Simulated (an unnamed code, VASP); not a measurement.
## Cross-check of SnH5CN2Cl3 between VASP and the unnamed code

Aim: how closely do two programs agree when they are given the same cell, functional and k mesh? The cell is taken from a series of runs on this material, whose earlier steps may have relaxed, scaled, displaced or heated it; both programs get it as it stands.

Calculated with the unnamed code; plane waves, with VASP 6.6.1 beside it; PBE.

## 1. The starting structure

The structure is orthorhombic, space group Amm2 (No. 38). The conventional cell has a = 5.799 Å, b = 7.718 Å, c = 8.308 Å, α = 90.00°, β = 90.00°, γ = 90.00°. Nearest to Sn lie 6 Cl at 2.68 to 3.00 Å. Nearest to H lie 1 N at 1.02 Å. Nearest to H lie 1 N at 1.01 Å. H has 1 C at 1.09 Å nearest. Nearest to C lie 1 H at 1.09 Å and 2 N at 1.30 Å. N has 2 H at 1.01 to 1.02 Å and 1 C at 1.30 Å nearest. Farther neighbours and most contacts between anions are not listed.

Structure file:

```
Sn H C N Cl
1.0
     5.79887    0.00000    0.00000
     0.00000    3.85919    4.15388
     0.00000   -3.85919    4.15388
Sn H C N Cl
1 5 1 2 3
Cartesian
  2.8994 0.0000 3.1089
  1.2442 0.0000 6.0188
  4.5547 0.0000 6.0188
  1.9774 0.0000 7.6164
  3.8215 0.0000 7.6164
  0.0000 0.0000 0.4326
  0.0000 0.0000 7.6479
  1.1509 0.0000 7.0334
  4.6480 0.0000 7.0334
  2.8994 1.9227 4.9696
  2.8994 -1.9227 4.9696
  0.0000 0.0000 3.3880
```

## 2. VASP: single point, PBE, pair 1

With cell and atoms fixed, the geometry can't cause a difference; cores, projectors, grids and the points listed under the comparison can.

Lines of VASP's logs that name or quote its potential files are left out.

Input file INCAR:

```
SYSTEM = SnH5CN2Cl3
PREC = Accurate
ENCUT = 600
EDIFF = 1E-06
NELM = 120
ISMEAR = -1
SIGMA = 0.02
LREAL = .FALSE.
ALGO = Normal
GGA = PE
NBANDS = 39
LORBIT = 11
LWAVE = .FALSE.
LCHARG = .FALSE.
ISIF = 2
LASPH = .TRUE.
GGA_COMPAT = .FALSE.
EFERMI = MIDGAP
KPAR = 2
```

Input file POSCAR:

```
SnH5CN2Cl3
1.0
    5.7988675200      0.0000000000      0.0000000000
    0.0000000000      3.8591910000      4.1538850000
    0.0000000000     -3.8591910000      4.1538850000
Sn H C N Cl
1 5 1 2 3
Direct
    0.5000000000      0.3742155390      0.3742155390
    0.2145590193      0.7244818550      0.7244818550
    0.7854409807      0.7244818550      0.7244818550
    0.3409931443      0.9167805314      0.9167805314
    0.6590068557      0.9167805314      0.9167805314
    0.0000000000      0.0520760994      0.0520760994
    0.0000000000      0.9205758343      0.9205758343
    0.1984695989      0.8466102038      0.8466102038
    0.8015304011      0.8466102038      0.8466102038
    0.5000000000      0.8472971103      0.3490826709
    0.5000000000      0.3490826709      0.8472971103
    0.0000000000      0.4078055658      0.4078055658
```

Input file KPOINTS:

```
Automatic mesh
0
Gamma
4 4 4
0 0 0
```

Potentials, in the order of the species: Sn_d, H, C, N and Cl (PBE family, release 64).

Command:

```
$ mpirun -np 2 vasp_std
```

Numbers of over 12 decimals in the logs are rounded to 6 here.

The log of the run:

```text
[banner, memory and clock lines left out]
running    2 mpi-ranks, on    1 nodes
 distrk:  each k-point on    1 cores,    2 groups
 distr:  one band on    1 cores,    1 groups

 POSCAR found type information on POSCAR SnH C N Cl
 POSCAR found :  5 types and      12 ions
 LDA part: xc-table for (Slater+PW92), standard interpolation
 POSCAR, INCAR and KPOINTS ok, starting setup
 FFT: planning ... GRIDC
 FFT: planning ... GRID_SOFT
 FFT: planning ... GRID
 WAVECAR not read
 entering main loop
       N       E                     dE             d eps       ncg     rms          rms(c)
DAV:   1     0.512823211196E+03    0.51282E+03   -0.25628E+04  1659   0.154E+03
DAV:   2     0.201090552158E+02   -0.49271E+03   -0.46389E+03  1838   0.397E+02
DAV:   3    -0.588679561718E+02   -0.78977E+02   -0.77174E+02  2015   0.151E+02
DAV:   4    -0.622919040370E+02   -0.34239E+01   -0.34024E+01  1984   0.354E+01
DAV:   5    -0.623950879850E+02   -0.10318E+00   -0.10313E+00  2152   0.621E+00    0.129E+01
DAV:   6    -0.588181739173E+02    0.35769E+01   -0.72455E+00  2022   0.130E+01    0.676E+00
DAV:   7    -0.585474649416E+02    0.27071E+00   -0.11760E+00  1958   0.505E+00    0.386E+00
DAV:   8    -0.585307262346E+02    0.16739E-01   -0.13697E-01  2062   0.201E+00    0.741E-01
DAV:   9    -0.585327573661E+02   -0.20311E-02   -0.10146E-02  1947   0.584E-01    0.201E-01
DAV:  10    -0.585338634877E+02   -0.11061E-02   -0.24411E-03  1970   0.243E-01    0.838E-02
DAV:  11    -0.585340885723E+02   -0.22508E-03   -0.36581E-04  1923   0.102E-01    0.317E-02
DAV:  12    -0.585341312305E+02   -0.42658E-04   -0.84606E-05  1926   0.491E-02    0.942E-03
DAV:  13    -0.585341337141E+02   -0.24836E-05   -0.11872E-05  2059   0.176E-02    0.593E-03
DAV:  14    -0.585341338432E+02   -0.12912E-06   -0.21667E-06  1738   0.798E-03
   1 F= -.58534134E+02 E0= -.58534134E+02  d E =-.936059E-17
```

Parts of OUTCAR (step 2):

```text
ion  position               nearest neighbor table
   1  0.500  0.374  0.374-  10 2.68  11 2.68  12 2.91  12 2.91  10 3.00  11 3.00
   2  0.215  0.724  0.724-   8 1.02
   3  0.785  0.724  0.724-   9 1.02
   4  0.341  0.917  0.917-   8 1.01
   5  0.659  0.917  0.917-   9 1.01
   6  0.000  0.052  0.052-   7 1.09
   7  0.000  0.921  0.921-   6 1.09   8 1.30   9 1.30
   8  0.198  0.847  0.847-   4 1.01   2 1.02   7 1.30
   9  0.802  0.847  0.847-   5 1.01   3 1.02   7 1.30
  10  0.500  0.847  0.349-   1 2.68   1 3.00
  11  0.500  0.349  0.847-   1 2.68   1 3.00
  12  0.000  0.408  0.408-   1 2.91   1 2.91

  LATTYP: Found a base centered orthorhombic cell.
 ALAT       =     7.7183820000
 B/A-ratio  =     1.0763616001
 C/A-ratio  =     0.7513061053

 Subroutine GETGRP returns: Found  4 space group operations
 (whereof  4 operations were pure point group operations)

The static configuration has the point symmetry C_2v.

 Found     21 irreducible k-points:

   k-points           NKPTS =     21   k-points in BZ     NKDIM =     21   number of bands    NBANDS=     39

   dimension x,y,z NGX =    48 NGY =   48 NGZ =   48
   dimension x,y,z NGXF=    96 NGYF=   96 NGZF=   96

   ENCUT  =  600.0 eV  44.10 Ry    6.64 a.u.  11.58 11.32 11.32*2*pi/ulx,y,z

   NELECT =      54.0000    total number of electrons

 k-points in reciprocal lattice and weights: Automatic mesh
   0.00000000  0.00000000  0.00000000       0.016
   0.25000000  0.00000000  0.00000000       0.031
   0.50000000  0.00000000  0.00000000       0.016
   0.00000000  0.25000000  0.00000000       0.062
   0.25000000  0.25000000  0.00000000       0.125
   0.50000000  0.25000000  0.00000000       0.062
   0.00000000  0.50000000  0.00000000       0.031
   0.25000000  0.50000000  0.00000000       0.062
   0.50000000  0.50000000  0.00000000       0.031
[...]
0.25000000  0.50000000  0.50000000       0.031
   0.50000000  0.50000000  0.50000000       0.016

 average (electrostatic) potential at core
       1-105.3845       2 -38.4877       3 -38.4877       4 -38.6926       5 -38.6926
       6 -37.2493       7 -55.5385       8 -68.8769       9 -68.8769      10 -93.6047
      11 -93.6047      12 -93.1119

 E-fermi :   2.5871

 k-point     1 :       0.0000    0.0000    0.0000
  band No.  band energies     occupation
    ...
     23      -0.9868      2.00000
     24      -0.9641      2.00000
     25      -0.7309      2.00000
     26      -0.5530      2.00000
     27      -0.3737      2.00000
     28       4.5079      0.00000
     29       5.5326      0.00000
     30       6.5692      0.00000
     31       6.6990      0.00000
     32       7.0380      0.00000
    ...

 k-point     2 :       0.2500    0.0000    0.0000
  band No.  band energies     occupation
    ...
     23      -1.0400      2.00000
     24      -0.7613      2.00000
     25      -0.4700      2.00000
     26      -0.3697      2.00000
     27      -0.3501      2.00000
     28       4.5438      0.00000
     29       5.3205      0.00000
     30       5.9321      0.00000
     31       6.6882      0.00000
     32       6.8400      0.00000
    ...

 k-point     3 :       0.5000    0.0000    0.0000
  band No.  band energies     occupation
    ...
     23      -1.1121      2.00000
     24      -0.7205      2.00000
     25      -0.3737      2.00000
     26      -0.2250      2.00000
     27       0.1593      2.00000
     28       4.2189      0.00000
     29       4.5808      0.00000
     30       6.1103      0.00000
     31       6.6938      0.00000
     32       7.0255      0.00000
    ...

  Total        2.7475502      1.0310390      1.6252205      0.0000000      0.0000000      0.0000000
  in kB       23.6773067      8.8850881     14.0055110      0.0000000      0.0000000      0.0000000
  external PRESSURE =      15.5226352 kB  Pullay stress =       0.0000000 kB

  energy-cutoff  :      600.00
  volume of cell :      185.92
      direct lattice vectors                 reciprocal lattice vectors
     5.798867520  0.000000000  0.000000000     0.172447464  0.000000000  0.000000000
     0.000000000  3.859191000  4.153885000     0.000000000  0.129560833  0.120369245
     0.000000000 -3.859191000  4.153885000     0.000000000 -0.129560833  0.120369245

 POSITION                                       TOTAL-FORCE (eV/Angst)
 -----------------------------------------------------------------------------------
      2.89943      0.00000      3.10890         0.000000      0.000000     -0.005662
      1.24420      0.00000      6.01883         0.003538      0.000000      0.031071
      4.55467      0.00000      6.01883        -0.003538      0.000000      0.031071
      1.97737      0.00000      7.61640        -0.017984      0.000000     -0.020989
      3.82149      0.00000      7.61640         0.017984      0.000000     -0.020989
      0.00000      0.00000      0.43264         0.000000      0.000000      0.001779
      0.00000      0.00000      7.64793         0.000000      0.000000      0.046812
      1.15090      0.00000      7.03344         0.079852      0.000000     -0.034605
      4.64797      0.00000      7.03344        -0.079852      0.000000     -0.034605
      2.89943      1.92270      4.96962         0.000000      0.002088      0.003168
      2.89943     -1.92270      4.96962         0.000000     -0.002088      0.003168
      0.00000      0.00000      3.38795         0.000000      0.000000     -0.000218
 -----------------------------------------------------------------------------------
    total drift:                                0.000000      0.000000     -0.000625

  FREE ENERGIE OF THE ION-ELECTRON SYSTEM (eV)
  ---------------------------------------------------
  free  energy   TOTEN  =       -58.5341338432 eV

  energy  without entropy=      -58.5341338432  energy(sigma->0) =      -58.53413384

 total charge
# of ion       s       p       d       tot
------------------------------------------
    1        1.448   0.507   9.996  11.952
    2        0.614   0.088   0.000   0.702
    3        0.614   0.088   0.000   0.702
    4        0.631   0.092   0.000   0.722
    5        0.631   0.092   0.000   0.722
    6        0.632   0.049   0.000   0.681
    7        0.876   1.776   0.000   2.652
    8        1.221   2.826   0.000   4.047
    9        1.221   2.826   0.000   4.047
   10        1.603   3.525   0.000   5.128
   11        1.603   3.525   0.000   5.128
   12        1.600   3.503   0.000   5.103
--------------------------------------------------
tot         12.691  18.898   9.996  41.585

[... 3 further parts left out ...]
```

The run ends at a pressure of 1.55 GPa, with forces up to 0.087 eV/Å.

## 3. The unnamed code: single point, PBE, pair 1

The unnamed code runs on its PAW soft_1 files.

The same cell, functional, mesh and smearing now go to the unnamed code, which takes its cutoff from its data sets.

Input file input.yaml:

```yaml
crystal:
  lattice:
    - [5.79886752, 0.0, 0.0]
    - [0.0, 3.859191, 4.153885]
    - [0.0, -3.859191, 4.153885]
  atoms:
    - { symbol: Sn, position: [0.5, 0.374215539, 0.374215539] }
    - { symbol: H, position: [0.2145590193, 0.724481855, 0.724481855] }
    - { symbol: H, position: [0.7854409807, 0.724481855, 0.724481855] }
    - { symbol: H, position: [0.3409931443, 0.9167805314, 0.9167805314] }
    - { symbol: H, position: [0.6590068557, 0.9167805314, 0.9167805314] }
    - { symbol: H, position: [0.0, 0.0520760994, 0.0520760994] }
    - { symbol: C, position: [0.0, 0.9205758343, 0.9205758343] }
    - { symbol: "N", position: [0.1984695989, 0.8466102038, 0.8466102038] }
    - { symbol: "N", position: [0.8015304011, 0.8466102038, 0.8466102038] }
    - { symbol: Cl, position: [0.5, 0.8472971103, 0.3490826709] }
    - { symbol: Cl, position: [0.5, 0.3490826709, 0.8472971103] }
    - { symbol: Cl, position: [0.0, 0.4078055658, 0.4078055658] }
kpoints:
  mp_grid: { grid: [4, 4, 4] }
  band_path:
    path:
      - [0.0, 0.0, 0.0]
      - [0.0, 0.5, 0.5]
      - [0.0, 0.53421382, 0.46578618]
      - [0.0, 0.46578618, -0.46578618]
      - [0.5, 0.0, 0.0]
      - [0.5, 0.46578618, -0.46578618]
      - [0.5, 0.53421382, 0.46578618]
      - [0.5, 0.5, 0.5]
    npoints: 1
hamiltonian:
  xc: pbe
  pseudopotentials: { kind: paw, paw: { folder: soft_1 } }
scf:
  occupations: { method: fermi_dirac, width: 0.02 }
  n_extra_bands: 8
output:
  eigenvalues: true
  forces: true
  stress: true
```

Command:

```
$ dft run input.yaml --threads 2 --pin off --max-ram 92160MiB --backend cuda --events-out ev --progress --plain --runs-dir out --devices 1 --max-vram 13GiB
```

The log of the run:

```text
scf.n_extra_bands = 8 over 27 filled bands (N_el = 54.0): the run solves 35 bands
GPUs: using 1 of 1 available (devices: 1).
Engine: dft, x86_64-unknown-linux-gnu
Pseudopotentials: kind: paw
Pseudopotential: Sn, paw, valence charge 14, recommended cutoff 420 eV (normal), soft_1/Sn.paw
Pseudopotential: H, paw, valence charge 1, recommended cutoff 420 eV (normal), soft_1/H.paw
Pseudopotential: C, paw, valence charge 4, recommended cutoff 420 eV (normal), soft_1/C.paw
Pseudopotential: N, paw, valence charge 5, recommended cutoff 420 eV (normal), soft_1/N.paw
Pseudopotential: Cl, paw, valence charge 7, recommended cutoff 420 eV (normal), soft_1/Cl.paw
Functional definition: PBE
  parameter kappa = 0.804
  parameter beta = 0.066725
  exchange = pbe_x(kappa = kappa, mu = beta*pi^2/3)
  correlation = pbe_c(beta = beta)
device memory: the entry about to start is reckoned to put 2.1 GiB on a device that reports 36.1 GiB free (of which the cap on the GPU budget leaves the run 13.0 GiB)
GPU FFT provider: cuFFT
GPU libraries: cuBLAS 13.8.2, cuFFT 12.4.0, cuSOLVER 12.3.4
Crystal: 12 atoms, lattice volume = 185.919 Å³
Basis set: ecut = 420 eV, 3655 PW (Γ), exchange–correlation on 80×80×80 points (8 copies of the dense FFT grid, shifted against one another)
Bands: 35, of which v1, the nominal top of the filled ones, is band 27 counted from 1 (26 counted from 0)
Symmetry: 4 space group operations
Space group: Amm2 (ITA 38), of the structure as read, at distance tolerance 5.7e-5 Å
k-points: 21 of 64 (time reversal used)
Non-local potential: Sn, projectors of the file, l = 0: 2, l = 1: 2, l = 2: 2, l = 3: 1
Non-local potential: H, projectors of the file, l = 0: 2, l = 1: 1
Non-local potential: C, projectors of the file, l = 0: 2, l = 1: 2, l = 2: 1
Non-local potential: N, projectors of the file, l = 0: 2, l = 1: 2, l = 2: 1
Non-local potential: Cl, projectors of the file, l = 0: 2, l = 1: 2, l = 2: 1
PAW form: soft (Blöchl's): semilocal exchange-correlation on the pseudo side does not see the compensation charge
PAW one-centre angular grid: Sn, 590 points (default); XC on 64 Gauss nodes
PAW one-centre angular grid: H, 110 points (default); XC on 64 Gauss nodes
PAW one-centre angular grid: C, 110 points (default); XC on 64 Gauss nodes
PAW one-centre angular grid: N, 110 points (default); XC on 64 Gauss nodes
PAW one-centre angular grid: Cl, 110 points (default); XC on 64 Gauss nodes
Initial density: superposition of atomic densities (chi_scale 0.1, normalization cell), built separately for each of the 2 bonded fragments (scf.initial_density.interfragment_charge_transfer: auto; true builds it for the cell as a whole; a typed value also counts as a typed key of the start: scf.initial_density.chi_scale says what that changes, if anything)
Initial wavefunctions: pseudopotential atomic-orbital guess
GPU buffer pool allocated for 64000 grid points (all kernels)
GPU transforms: local potential and band sums: pruned to the plane-wave sphere, on 40×40×40
Functional: x = pbe(κ = 0.804, μ = 0.219515), c = pbe(β = 0.066725)
SCF iter   1: F=—  HF=-10370.218675 eV  |F-HF|=—  |Δ(HF+E_count)|=         —  Δρ=7.47e-2  dr2=8.97e0  ethr=3.10e-3  ⟨swp⟩=8.9  Hψ=3880  notcnv=0
preconditioner: auto → Resta (q_TF=auto, 2.220 Å⁻¹)  ε∞=3.3  [insulator: Δε(μ)=1.303 eV  Ē_g=11.317 eV  σ=0.020 eV  W_gap=1.00  n_scr=28 (ndim 8)  ℏωp=17.2 eV  f_vac=0.047  D(μ)=0.00/eV (n_scr^D=0)  ε∞_Penn≈3.3]
SCF iter   2: F=—  HF=-10367.737846 eV  |F-HF|=—  |Δ(HF+E_count)|=    2.48e0  Δρ=3.35e-2  dr2=1.50e0  ethr=3.10e-3  ⟨swp⟩=3.2  Hψ=1867  notcnv=0  defer=21
SCF iter   3: F=—  HF=-10367.392799 eV  |F-HF|=—  |Δ(HF+E_count)|=   3.45e-1  Δρ=1.17e-2  dr2=2.27e-1  ethr=2.78e-3  ⟨swp⟩=2.5  Hψ=1315  notcnv=0  defer=63
SCF iter   4: F=—  HF=-10367.368126 eV  |F-HF|=—  |Δ(HF+E_count)|=   2.47e-2  Δρ=2.79e-3  dr2=1.80e-2  ethr=4.20e-4  ⟨swp⟩=2.3  Hψ=1246  notcnv=0  defer=63
SCF iter   5: F=—  HF=-10367.373462 eV  |F-HF|=—  |Δ(HF+E_count)|=   5.34e-3  Δρ=9.23e-4  dr2=2.32e-3  ethr=3.34e-5  ⟨swp⟩=2.9  Hψ=1196  notcnv=0  defer=63
SCF iter   6: F=—  HF=-10367.375100 eV  |F-HF|=—  |Δ(HF+E_count)|=   1.64e-3  Δρ=2.09e-4  dr2=1.10e-4  ethr=4.29e-6  ⟨swp⟩=2.0  Hψ=1421  notcnv=0  defer=83
SCF iter   7: F=—  HF=-10367.375125 eV  |F-HF|=—  |Δ(HF+E_count)|=   2.57e-5  Δρ=6.44e-5  dr2=1.05e-5  ethr=2.04e-7  ⟨swp⟩=2.2  Hψ=1072  notcnv=0  defer=83
SCF iter   8: F=—  HF=-10367.375196 eV  |F-HF|=—  |Δ(HF+E_count)|=   7.08e-5  Δρ=1.42e-5  dr2=4.80e-7  ethr=1.94e-8  ⟨swp⟩=2.0  Hψ=1003  notcnv=0  defer=83
SCF iter   9: F=-10367.375197 eV  HF=-10367.375197 eV  |F-HF|=3.79e-8  |Δ(HF+E_count)|=   9.27e-7  Δρ=3.68e-6  dr2=2.71e-8  ethr=1.85e-10  ⟨swp⟩=15.4  Hψ=4849  notcnv=0
SCF 1 converged in 9 iterations: F = -10367.375197 eV  dr2 = 2.71e-8
  greatest PAW one-centre occupation: 0.993 electrons in one spin orbital (limit 2), on the Sn atom at site 0 (counted from 0), in its partial waves of l = 2
device memory: the entry about to start is reckoned to put 1.4 GiB on a device that reports 42.4 GiB free (of which the cap on the GPU budget leaves the run 13.0 GiB)
NSCF: frozen V_eff on 8 k-points
SCF converged after 9 iterations
Free energy (F): -10367.375197 eV
Harris-Foulkes:  -10367.375197 eV  (|F-HF|=3.79e-8)
Internal energy: -10367.375197 eV  (E = F + TS)
E sigma→0 (E₀):  -10367.375197 eV
Fermi energy:    3.884970 eV
--- Per-component energies (eV) ---
  E_band       = -396.354073
  E_kinetic    = 1039.465390
  E_local      = -3305.110792  (includes V_loc(G=0)·N_el)
  E_nonlocal   = 336.205247
  E_hartree    = 1303.481504
  E_xc         = -655.405981
  E_vxc        = -690.649074  (∫ρ·V_xc dr)
  E_paw        = -6705.877868  (= ΣΔE_a)
  E_vpaw       = -383.222285  (= ΣTr[D̂ρ^β])
  E_aug_tail   = -0.002738  (compensation charges beyond the density's cutoff)
  E_ewald      = -2380.129960
  E_smearing   = -0.000000  (= −TS)
  E_closure    = -0.000000  (closes the sum)
  Σ components = -10367.375197   (vs F -10367.375197, Δ=0.00e0)
--- Forces (eV/Å), atoms counted from 1 ---
  atom   1  Sn    -0.00000000     0.00000000    -0.00036434
  atom   2  H      0.00056948     0.00000000    -0.00062637
  atom   3  H     -0.00056948     0.00000000    -0.00062637
  atom   4  H      0.00063888     0.00000000    -0.00053606
  atom   5  H     -0.00063888     0.00000000    -0.00053606
  atom   6  H     -0.00000000     0.00000000    -0.00083273
  atom   7  C      0.00000000     0.00000000     0.00202021
  atom   8  N     -0.00023203     0.00000000     0.00082303
  atom   9  N      0.00023203     0.00000000     0.00082303
  atom  10  Cl    -0.00000000    -0.00020070     0.00000984
  atom  11  Cl     0.00000000     0.00020070     0.00000984
  atom  12  Cl     0.00000000     0.00000000    -0.00026616
  max |Σ_I F_I| component: 1.02e-4 eV/Å
--- Stress (GPa, compression-positive) ---
        2.354996       0.000000       0.000000
        0.000000       0.959896       0.000000
        0.000000       0.000000       1.546991
  P = ⅓ Tr σ = 1.6206 GPa (16.206 kbar)
--- Band table (eV; the first three rows and the last of 21) ---
  k-point 0: bands = [... 23 lower, 0.3440, 0.5749, 0.7527, 0.9340, 5.8118, 6.8225, 7.8680, 7.9950, ... 4 higher]
  k-point 1: bands = [... 23 lower, 0.3829, 0.6778, 0.8286, 0.9574, 5.8105, 6.8882, 7.1913, 7.6283, ... 4 higher]
  k-point 2: bands = [... 23 lower, 0.5841, 0.8056, 0.8438, 1.5009, 5.5179, 5.8222, 7.4600, 7.6956, ... 4 higher]
  k-point 20: bands = [... 23 lower, 0.5235, 0.8812, 1.1052, 3.1578, 4.6121, 4.8727, 4.8946, 6.0362, ... 4 higher]
```

The job ended after 6.7 s (1 × NVIDIA H100 80GB HBM3 (shared by up to 6 runs) with 2 threads of AMD EPYC 7R13 (Zen 3), shared host; peak memory 0.95 GiB).

## 4. Differences

Known differences besides the potentials themselves: the cutoff is 420 eV in the unnamed code and 600 eV in VASP. Total energies have different zeros and are not compared.

Both answers:

| quantity | unnamed code | VASP | difference |
| --- | --- | --- | --- |
| pressure (GPa) | 1.62 | 1.55 | +0.07 |
| gap on the k mesh (eV) | 1.454 | 1.450 | +0.004 |

Forces on 7 of the 12 atoms, those with the largest forces and the largest differences (eV/Å; atoms numbered as in POSCAR):

| atom | unnamed code x, y, z | VASP x, y, z |
| --- | --- | --- |
| H2 | 0.001, 0.000, -0.001 | 0.004, 0.000, 0.031 |
| H3 | -0.001, 0.000, -0.001 | -0.004, 0.000, 0.031 |
| H4 | 0.001, 0.000, -0.001 | -0.018, 0.000, -0.021 |
| H5 | -0.001, 0.000, -0.001 | 0.018, 0.000, -0.021 |
| C7 | 0.000, 0.000, 0.002 | 0.000, 0.000, 0.047 |
| N8 | 0.000, 0.000, 0.001 | 0.080, 0.000, -0.035 |
| N9 | 0.000, 0.000, 0.001 | -0.080, 0.000, -0.035 |

The forces differ by 24 meV/Å r.m.s., where the r.m.s. force is 0.001 eV/Å in the unnamed code and 0.024 eV/Å in VASP: the atoms lie near their places of rest in the unnamed code, so a percentage would say little (all taken over all components). A gap on the mesh is an upper bound, since the band edges may lie between its points.

(Part 1 of 2 ends here.)

[Lines on the potential files, build, host, timing and source positions are cut from VASP's logs without a mark.]

[Logs are printed without paths, hosts, clocks, repeated set-up lines and the standing remarks that a program may print on its own settings, such as how far it seeks lower states.]

[Hosts, paths, dates, database ids (printed as entryN), source tags and the programs' standing remarks are cut or masked in the printed files.]

[VASP runs that did not converge can be left out without a line of their own.]
